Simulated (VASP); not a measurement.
## BN: pressure against volume scale, fitted and tested on a withheld row

System: BN, 2 B and 2 N in the cell, space group P6_3/mmc. From the study “BN: structure and properties in VASP”.

Method: PBEsol; plane waves and PAW (B, N) (VASP 6.6.1). Settings shared by all rows: PAW datasets (B, N), PAW release PBE 64, 9×9×3 k-mesh, ENCUT 520 eV, ISMEAR 0, SIGMA 0.05 eV. The other levels ran on the cell relaxed with PBEsol, and without spin-orbit coupling unless named. Semilocal functionals usually underestimate gaps. The bonds form layers, and without a dispersion term the spacing between them, and what depends on it, is unreliable. No search among competing phases was made, and a listed structure need not be the one stable at ambient conditions. All values are for a static lattice at zero temperature.

The table, with one value held back:

```
volume scale  pressure (GPa)
        0.94           16.30
        0.96               ?
        0.98            5.04
           1            0.14
        1.02           -4.33
        1.04           -8.42
        1.06          -12.15
```

Q: Choose a law, fit it, and give the withheld pressure (volume scale = 0.96).

**Law.** The bulk modulus is B = −dP/d ln V, and it changes with volume, so the pressure is fitted as a parabola in u = ln(V/1). In symbols, P = c0 + c1 u + c2 u², with pressure in GPa.

**Fit.** Least squares on 6 rows gives c0 = 0.14275, c1 = -235.095 and c2 = 418.534.

```
volume scale          u  computed      fit  computed − fit
        0.94  -0.061875     16.30   16.292           0.008
        0.98  -0.020203      5.04    5.063          -0.023
           1          0      0.14    0.143          -0.003
        1.02   0.019803     -4.33   -4.349           0.019
        1.04   0.039221     -8.42   -8.434           0.014
        1.06   0.058269    -12.15  -12.135          -0.015
```

At V = 1, where u = 0, the slope gives B = −dP/d ln V = 235 GPa. The fit crosses zero pressure at u = 6.1e-4, V = 1.001.

Shape and fractional positions are held, so this modulus can lie above that of a cell free to relax.

**Prediction.** At volume scale = 0.96, u = -0.040822, so the law predicts 10.437 GPa. The computed value is 10.41 GPa, 0.027 below the prediction (0.3 % of it). The row lies between fitted rows, so this is an interpolation. The miss is 1.8 times the rms residual of the fit, 0.015.

Wall times in the study that this comes from, which may hold more runs than are used here (VASP, SCF, PBEsol, BN, 4 atoms, k-mesh 9×9×3, cutoff 520 eV): 6 runs, 4 to 4.8 s each, on 4 MPI ranks of AMD EPYC 7R43 (Zen 3), shared host.

[Lines on the potential files, build, host, timing and source positions are cut from VASP's logs without a mark.]

[Logs are printed without paths, hosts, clocks, repeated set-up lines and the standing remarks that a program may print on its own settings, such as how far it seeks lower states.]

[Hosts, paths, dates, database ids (printed as entryN), source tags and the programs' standing remarks are cut or masked in the printed files.]

[A measured line is paired with the nearest computed mode of its activity, which favours agreement.]

[In band tables of VASP the shares of atoms and orbitals are scaled to a sum of 1 inside the atoms' spheres.]
